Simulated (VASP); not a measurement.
# KNaBr2 (R-3m) in VASP: a series of runs

KNaBr2 is run at these levels: PBEsol; tasks: single point.

All numbers are computed with VASP 6.6.1; they aren't measurements. Logs are shortened: lines on timing, memory, paths and dates and some standing lists are left out, and cuts for length are marked.

**1. The cell of the first run**

It takes space group R-3m (No. 166, trigonal). The conventional cell has a = 4.490 Å, b = 4.490 Å, c = 23.085 Å, α = 90.00°, β = 90.00°, γ = 120.00°. Within 4.2 Å of K (site symmetry -3m) lie 6 Br at 3.22 Å. Na (site symmetry -3m) has 6 Br at 3.24 Å within 4.3 Å. Within 4.2 Å of Br (site symmetry 3m) lie 3 K at 3.22 Å and 3 Na at 3.24 Å.

**2. Single point, PBEsol (Cl replaced by Br, lengths x 1.038, strained)**

The input, INCAR:

```
SYSTEM = KNaBr2
PREC     = Accurate       ! precision mode
ENCUT    = 520            ! plane-wave cutoff, eV
EDIFF    = 1E-6           ! SCF threshold, eV
ISMEAR   = 0              ! smearing method
SIGMA    = 0.1            ! smearing width, eV
LREAL    = .FALSE.        ! projectors in reciprocal space
LASPH    = .TRUE.         ! aspherical terms in the spheres
NELM     = 80             ! most SCF steps
ALGO     = Normal         ! electronic algorithm
ISIF     = 2              ! what is computed and relaxed
LWAVE    = .FALSE.        ! write WAVECAR
LCHARG   = .FALSE.        ! write CHGCAR
GGA      = PS             ! functional
NBANDS   = 23             ! bands
```

The input, KPOINTS:

```
regular mesh
0
G
  6 6 6
  0 0 0
```

The input, POSCAR:

```
KNaBr2
1.0
    2.2451574644      1.2962422665      7.6949153965
   -2.2451574644      1.2962422665      7.6949153965
    0.0000000000     -2.5924845329      7.6949153965
K Na Br
1 1 2
Direct
    0.5000000000      0.5000000000      0.5000000000
    0.0000000000      0.0000000000      0.0000000000
    0.7506407465      0.7506407465      0.7506407465
    0.2493592535      0.2493592535      0.2493592535
```

Potentials or basis: VASP PAW PBE potentials, release 64 (K_sv, Na_pv, Br).

Started as:

```sh
$ cat potpaw_PBE.64/K_sv/POTCAR potpaw_PBE.64/Na_pv/POTCAR potpaw_PBE.64/Br/POTCAR > POTCAR
$ mpirun -np 1 vasp_std > vasp.out
```

OUTCAR:

```text
SYSTEM = KNaBr2
   PREC = Accurate
   ENCUT = 520
   EDIFF = 1E-6
   ISMEAR = 0
   LREAL = .FALSE.
   LASPH = .TRUE.
   NELM = 80
   ISIF = 2
   GGA = PS

 ion  position               nearest neighbor table
   1  0.500  0.500  0.500-   4 3.22   4 3.22   3 3.22   3 3.22   4 3.22   3 3.22
   2  0.000  0.000  0.000-
   3  0.751  0.751  0.751-   1 3.22   1 3.22   1 3.22
   4  0.249  0.249  0.249-   1 3.22   1 3.22   1 3.22

  LATTYP: Found a trigonal (rhomboedric) cell.
 ALAT       =     8.1198952587
 COS(alpha) =     0.8470946248

  Lattice vectors:

 A1 = (   2.2451574644,   1.2962422665,   7.6949153965)
 A2 = (  -2.2451574644,   1.2962422665,   7.6949153965)
 A3 = (   0.0000000000,  -2.5924845329,   7.6949153965)

Analysis of symmetry for initial positions (statically):
=====================================================================
 Subroutine PRICEL returns:
 Original cell was already a primitive cell.

 Routine SETGRP: Setting up the symmetry group for a
 trigonal (rhombohedral) supercell.

 Subroutine GETGRP returns: Found 12 space group operations
 (whereof 12 operations were pure point group operations)
 out of a pool of 12 trial point group operations.

The static configuration has the point symmetry D_3d.

Analysis of symmetry for dynamics (positions and initial velocities):
=====================================================================
 Subroutine PRICEL returns:
 Original cell was already a primitive cell.

 Routine SETGRP: Setting up the symmetry group for a
 trigonal (rhombohedral) supercell.

 Subroutine GETGRP returns: Found 12 space group operations
 (whereof 12 operations were pure point group operations)
 out of a pool of 12 trial point group operations.

The dynamic configuration has the point symmetry D_3d.

 Subroutine INISYM returns: Found 12 space group operations
 (whereof 12 operations are pure point group operations),
 and found     1 'primitive' translations

----------------------------------------------------------------------------------------

                                     Primitive cell

  volume of cell :     134.3656

  direct lattice vectors                    reciprocal lattice vectors
     2.245157464  1.296242266  7.694915396     0.222701529  0.128576788  0.043318648
    -2.245157464  1.296242266  7.694915396    -0.222701529  0.128576788  0.043318648
     0.000000000 -2.592484533  7.694915396     0.000000000 -0.257153575  0.043318648

  length of vectors
     8.119895259  8.119895259  8.119895259     0.260776660  0.260776660  0.260776660

  position of ions in fractional coordinates (direct lattice)
     0.500000000  0.500000000  0.500000000
     0.000000000  0.000000000  0.000000000
     0.750640746  0.750640746  0.750640746
     0.249359254  0.249359254  0.249359254

  ion indices of the primitive-cell ions
   primitive index   ion index
                 1           1
                 2           2
                 3           3
                 4           4

----------------------------------------------------------------------------------------

 KPOINTS: regular mesh

Automatic generation of k-mesh.
 Grid dimensions read from file:
 generate k-points for:    6    6    6

 Generating k-lattice:

  Cartesian coordinates                     Fractional coordinates (reciprocal lattice)
     0.037116921  0.021429465  0.007219775     0.166666667  0.000000000  0.000000000
    -0.037116921  0.021429465  0.007219775     0.000000000  0.166666667  0.000000000
     0.000000000 -0.042858929  0.007219775     0.000000000  0.000000000  0.166666667

  Length of vectors
     0.043462777  0.043462777  0.043462777

  Shift w.r.t. Gamma in fractional coordinates (k-lattice)
     0.000000000  0.000000000  0.000000000

 Subroutine IBZKPT returns following result:
 ===========================================

 Found     32 irreducible k-points:

 Following reciprocal coordinates:
            Coordinates               Weight
  0.000000  0.000000  0.000000      1.000000
  0.166667  0.000000  0.000000      6.000000
  0.333333  0.000000  0.000000      6.000000
  0.500000  0.000000  0.000000      3.000000
  0.166667  0.166667  0.000000      6.000000
  0.333333  0.166667  0.000000     12.000000
[... 16 lines left out ...]
  0.500000  0.500000  0.166667      6.000000
 -0.333333  0.500000  0.166667     12.000000
 [... further k-points ...]
   k-points           NKPTS =     32   k-points in BZ     NKDIM =     32   number of bands    NBANDS=     23
   number of dos      NEDOS =    301   number of ions     NIONS =      4
   total plane-waves  NPLWV = 216000
   dimension x,y,z NGX =    60 NGY =   60 NGZ =   60
   dimension x,y,z NGXF=   120 NGYF=  120 NGZF=  120
   ions per type =               1   1   2
   NGX,Y,Z   is equivalent  to a cutoff of  12.28, 12.28, 12.28 a.u.
   NGXF,Y,Z  is equivalent  to a cutoff of  24.57, 24.57, 24.57 a.u.
 SYSTEM =  KNaBr2
   PREC   = accura    normal or accurate (medium, high low for compatibility)
   ISTART =      0    job   : 0-new  1-cont  2-samecut
   ICHARG =      2    charge: 1-file 2-atom 10-const
   ISPIN  =      1    spin polarized calculation?
   LNONCOLLINEAR =      F non collinear calculations
   LSORBIT =      F    spin-orbit coupling
   LASPH  =      T    aspherical Exc in radial PAW
   ENCUT  =  520.0 eV  38.22 Ry    6.18 a.u.  15.10 15.10 15.10*2*pi/ulx,y,z
   NELM   =     80;   NELMIN=  2; NELMDL= -5     # of ELM steps
   EDIFF  = 0.1E-05   stopping-criterion for ELM
   LREAL  =      F    real-space projection
   EDIFFG = 0.1E-04   stopping-criterion for IOM
   NSW    =      0    number of steps for IOM
   IBRION =     -1    ionic relax: 0-MD 1-quasi-New 2-CG
   NFREE  =      0    steps in history (QN), initial steepest desc. (CG)
   ISIF   =      2    stress and relaxation
   ISYM   =      2    0-nonsym 1-usesym 2-fastsym
   POTIM  = 0.5000    time-step for ionic-motion
   TEBEG  =    0.0;   TEEND  =   0.0 temperature during run
   PSTRESS=    0.0 pullay stress
   NELECT =      30.0000    total number of electrons
   NUPDOWN=      -1.0000    fix difference up-down
   EMIN   =  10.00;   EMAX   =-10.00  energy-range for DOS
   EFERMI =   0.00;   METHOD = LEGACY
   ISMEAR =     0;   SIGMA  =   0.10  broadening in eV -4-tet -1-fermi 0-gaus
   EFERMI_NEDOS =   21; number of points for ismear=-14 and -15
   IALGO  =     38    algorithm
   IMIX   =      4    mixing-type and parameters
     AMIX     =   0.40;   BMIX     =  1.00
     AMIX_MAG =   1.60;   BMIX_MAG =  1.00
  volume/ion in A,a.u.               =      33.59       226.69
  Fermi-wavevector in a.u.,A,eV,Ry     =   0.993160  1.876800 13.420335  0.986367
  Thomas-Fermi vector in A             =   2.125022
   LORBIT       =      0    0 simple, 1 ext, 2 COOP (PROOUT), +10 PAW based schemes
   GGA     = PS    functional components
   LHFCALC =     F    Hartree Fock is set to
   AEXX    =    0.0000 exact exchange contribution
   IVDW    =     0    specifies the selected vdW correction
   LEPSILON=     F    determine dielectric tensor
   LRPA    =     F    only Hartree local field effects (RPA)
 non-spin polarized calculation
 Gauss-broadening in eV      SIGMA  =   0.10
  energy-cutoff  :      520.00
  volume of cell :      134.37
 maximum number of plane-waves:      3653
   NGX = 31   NGY = 31   NGZ = 31

 number of electron      30.0000004 magnetization

 Free energy of the ion-electron system (eV)
  ---------------------------------------------------
  ext. energy  EPLUGINS =         0.00000000
  ---------------------------------------------------
  free energy    TOTEN  =       -12.63300125 eV

  energy without entropy =      -12.63300125  energy(sigma->0) =      -12.63300125

 E-fermi :  -1.1496     XC(G=0):  -7.4961

 val. band max:       -1.6780129620   @ k =   0.0000   0.0000   0.0000
 cond. band min:       2.1582700154   @ k =   0.0000   0.0000   0.0000
 fundamental gap:      3.8362829773
 Fermi energy:        -1.1495530014

 k-point     1 :       0.0000    0.0000    0.0000
  band No.  band energies     occupation
      1     -29.1779      2.00000
      2     -23.6155      2.00000
      3     -23.6155      2.00000
      4     -23.6114      2.00000
      5     -14.1872      2.00000
      6     -14.1241      2.00000
[... 15 lines left out ...]
     22       7.5121      0.00000
     23       7.5122      0.00000

 k-point     2 :       0.1667    0.0000    0.0000
  band No.  band energies     occupation
      1     -29.1762      2.00000
      2     -23.6165      2.00000
      3     -23.6158      2.00000
      4     -23.6111      2.00000
      5     -14.1453      2.00000
      6     -14.1294      2.00000
[... 15 lines left out ...]
     22       7.0272      0.00000
     23       7.6065      0.00000

 k-point     3 :       0.3333    0.0000    0.0000
  band No.  band energies     occupation
      1     -29.1729      2.00000
      2     -23.6184      2.00000
      3     -23.6162      2.00000
      4     -23.6107      2.00000
      5     -14.1445      2.00000
      6     -14.0490      2.00000
[... 15 lines left out ...]
     22       7.4655      0.00000
     23       7.7969      0.00000

 k-point     4 :       0.5000    0.0000    0.0000
  band No.  band energies     occupation
      1     -29.1713      2.00000
      2     -23.6194      2.00000
      3     -23.6164      2.00000
      4     -23.6104      2.00000
      5     -14.1531      2.00000
      6     -13.9941      2.00000
[... 15 lines left out ...]
     22       7.5654      0.00000
     23       8.0774      0.00000

 k-point     5 :       0.1667    0.1667    0.0000
  band No.  band energies     occupation
      1     -29.1762      2.00000
      2     -23.6165      2.00000
      3     -23.6158      2.00000
      4     -23.6111      2.00000
      5     -14.1612      2.00000
      6     -14.1130      2.00000
[... 434 lines left out ...]
 k-point    22 :      -0.1667    0.3333    0.1667
  band No.  band energies     occupation
      1     -29.1712      2.00000
      2     -23.6189      2.00000
      3     -23.6169      2.00000
      4     -23.6104      2.00000
      5     -14.1327      2.00000
      6     -14.0186      2.00000
[... 15 lines left out ...]
     22       7.8704      0.00000
     23       8.1015      0.00000

 k-point    23 :       0.5000    0.5000    0.1667
  band No.  band energies     occupation
      1     -29.1729      2.00000
      2     -23.6184      2.00000
      3     -23.6162      2.00000
      4     -23.6107      2.00000
      5     -14.1502      2.00000
      6     -14.0430      2.00000
[... 15 lines left out ...]
     22       7.5037      0.00000
     23       8.0121      0.00000

 k-point    24 :      -0.3333    0.5000    0.1667
  band No.  band energies     occupation
      1     -29.1713      2.00000
      2     -23.6189      2.00000
      3     -23.6169      2.00000
      4     -23.6104      2.00000
      5     -14.1263      2.00000
      6     -14.0262      2.00000
[... 15 lines left out ...]
     22       7.7440      0.00000
     23       8.5903      0.00000

 [... further k-points ...]

------------------------ aborting loop because EDIFF is reached ----------------------------------------

  FORCE on cell =-STRESS in cart. coord.  units (eV):
  Direction    XX          YY          ZZ          XY          YZ          ZX
  --------------------------------------------------------------------------------------
  -------------------------------------------------------------------------------------
  Total       -0.7057833     -0.7057833     -1.3219042      0.0000000     -0.0000000      0.0000000
  in kB       -8.4157701     -8.4157701    -15.7624052      0.0000000     -0.0000000      0.0000000
  external PRESSURE =     -10.8646485 kB  Pullay stress =       0.0000000 kB

 VOLUME and BASIS-vectors are now :
 -----------------------------------------------------------------------------
  energy-cutoff  :      520.00
  volume of cell :      134.37
      direct lattice vectors                 reciprocal lattice vectors
     2.245157464  1.296242266  7.694915396     0.222701529  0.128576788  0.043318648
    -2.245157464  1.296242266  7.694915396    -0.222701529  0.128576788  0.043318648
     0.000000000 -2.592484533  7.694915396     0.000000000 -0.257153575  0.043318648

 POSITION                                       TOTAL-FORCE (eV/Angst)
 -----------------------------------------------------------------------------------
      0.00000      0.00000     11.54237         0.000000      0.000000      0.000000
      0.00000      0.00000      0.00000        -0.000000      0.000000      0.000000
      0.00000      0.00000     17.32835        -0.000000     -0.000000     -0.434733
      0.00000      0.00000      5.75640        -0.000000      0.000000      0.434733
 -----------------------------------------------------------------------------------
    total drift:                               -0.000000     -0.000000     -0.000000

  FREE ENERGIE OF THE ION-ELECTRON SYSTEM (eV)
  ---------------------------------------------------
  free  energy   TOTEN  =       -12.6330012494 eV

  energy  without entropy=      -12.6330012494  energy(sigma->0) =      -12.63300125
```

Run time: 4.9 min. Hardware: 1 thread of Intel Xeon 6975P-C, shared host; peak memory 0.55 GiB.

Results:

```
Free energy            : -12.6330 eV
Pressure               : -1.1 GPa
Largest force          : 0.435 eV/Å
Band gap on the k mesh : 3.84 eV, direct
```

Forces on the atoms (eV/Å):
```
K    0.000  0.000  0.000
Na   0.000  0.000  0.000
Br   0.000  0.000 -0.435
Br   0.000  0.000  0.435
```

Stress tensor (GPa, compression positive):
```
-0.84  0.00  0.00
 0.00 -0.84  0.00
 0.00  0.00 -1.58
```

Caveat: the cell differs from its parent crystal (Cl replaced by Br, lengths x 1.038, strained); the PAW data sets were made with another functional, which shifts forces and pressure a little. A k mesh can miss the band edges.

**3. Single point, PBEsol (Cl replaced by Br, lengths x 1.038, strained)**

The input, INCAR:

```
PREC = Accurate
ENCUT = 520
EDIFF = 1E-6
ISMEAR = 0
SIGMA = 0.02
LREAL = False
LASPH = True
NELM = 100
ALGO = Normal
ISIF = 2
LWAVE = False
LCHARG = True
GGA = PS
LELF = True
LVHAR = True
NBANDS = 23
```

The input, KPOINTS:

```
regular mesh
0
Gamma
  6 6 6
```

POSCAR is that of step 2.

Potentials or basis: VASP PAW PBE potentials, release 64 (K_sv, Na_pv, Br).

Started as:

```sh
$ cat potpaw_PBE.64/K_sv/POTCAR potpaw_PBE.64/Na_pv/POTCAR potpaw_PBE.64/Br/POTCAR > POTCAR
$ mpirun -np 1 vasp_std > vasp.out
```

It took 4.9 min on 1 thread of Intel Xeon 6975P-C, shared host; peak memory 0.55 GiB.

Results (log left out):

* Free energy: -12.6330 eV
* Pressure: -1.1 GPa
* Largest force: 0.435 eV/Å
* Band gap on the k mesh: 3.84 eV, direct

Forces in eV/Å, atoms in the order of the input:
```
K    0.000  0.000  0.000
Na   0.000  0.000  0.000
Br   0.000  0.000 -0.435
Br   0.000  0.000  0.435
```

Stress tensor (GPa, compression positive):
```
-0.84  0.00  0.00
 0.00 -0.84  0.00
 0.00  0.00 -1.58
```

Levels at points of the mesh, in eV from the valence-band top:
```csv
k point,band 12,band 13,band 14,band 15,band 16,band 17,band 18,band 19
"(0.00, 0.00, 0.00)",-0.25,-0.14,0.00,0.00,3.84,6.11,7.68,8.18
"(0.50, 0.00, 0.00)",-0.72,-0.51,-0.42,-0.26,6.28,6.52,7.27,7.45
"(0.50, 0.50, 0.00)",-0.49,-0.41,-0.37,-0.31,6.04,6.05,6.24,8.75
"(0.50, 0.50, 0.50)",-0.19,-0.19,-0.07,-0.07,4.93,5.34,7.36,8.17
```

Caveat: the cell differs from its parent crystal (Cl replaced by Br, lengths x 1.038, strained); the PAW data sets were made with another functional, which shifts forces and pressure a little.
